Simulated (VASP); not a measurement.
Crystal: LaTl.

```
La Tl
1.0
     3.99480    0.00000    0.00000
     0.00000    3.99480    0.00000
     0.00000    0.00000    3.99480
La Tl
1 1
Direct
  0.00000 0.00000 0.00000
  0.50000 0.50000 0.50000
```

* Program: VASP 6.6.1
* Task: relaxation of cell and atoms
* Functional: PBE
* Dispersion: D3(BJ)
* Potentials or basis: VASP PAW PBE potentials, release 64 (La, Tl_d)
* Cutoff: 600 eV
* k mesh: 10 × 10 × 10
* Occupations: gaussian, width 0.1 eV
* Spin: no spin polarisation

At the start: pressure -2.1 GPa; volume 31.88 Å³/atom.

Q: Where does the relaxation end?

A: Over 3 steps the energy falls by 9.6 meV/atom and the volume is 30.49 Å³/atom (-4.3 %); space group Pm-3m (No. 221, to 0.05 Å).

Step by step:
```tsv
step	energy change (eV)	largest force (eV/Å)	pressure (GPa)	volume (Å³)
1	0.0000	0.0000	-2.12	63.75
2	-0.0161	0.0000	0.95	59.94
3	-0.0191	0.0000	-0.01	60.98
```

Final structure:
```cif
data_structure
_symmetry_space_group_name_H-M 'P 1'
_symmetry_Int_Tables_number 1
_cell_length_a 3.9360
_cell_length_b 3.9360
_cell_length_c 3.9360
_cell_angle_alpha 90.000
_cell_angle_beta 90.000
_cell_angle_gamma 90.000
_cell_volume 60.98
loop_
_atom_site_label
_atom_site_type_symbol
_atom_site_fract_x
_atom_site_fract_y
_atom_site_fract_z
_atom_site_occupancy
La1 La 0.00000 0.00000 0.00000 1
Tl1 Tl 0.50000 0.50000 0.50000 1
```

Caveat: pairwise dispersion overbinds metals, which lowers pressure and volume.

Run time: the PBE+D3(BJ) cell relaxation behind this (2 atoms in its input) took 2.4 min on one MPI rank of Intel Xeon 6975P-C (Granite Rapids). The command was `mpirun -np 1 vasp_std > vasp.out`. The host was shared with other jobs.
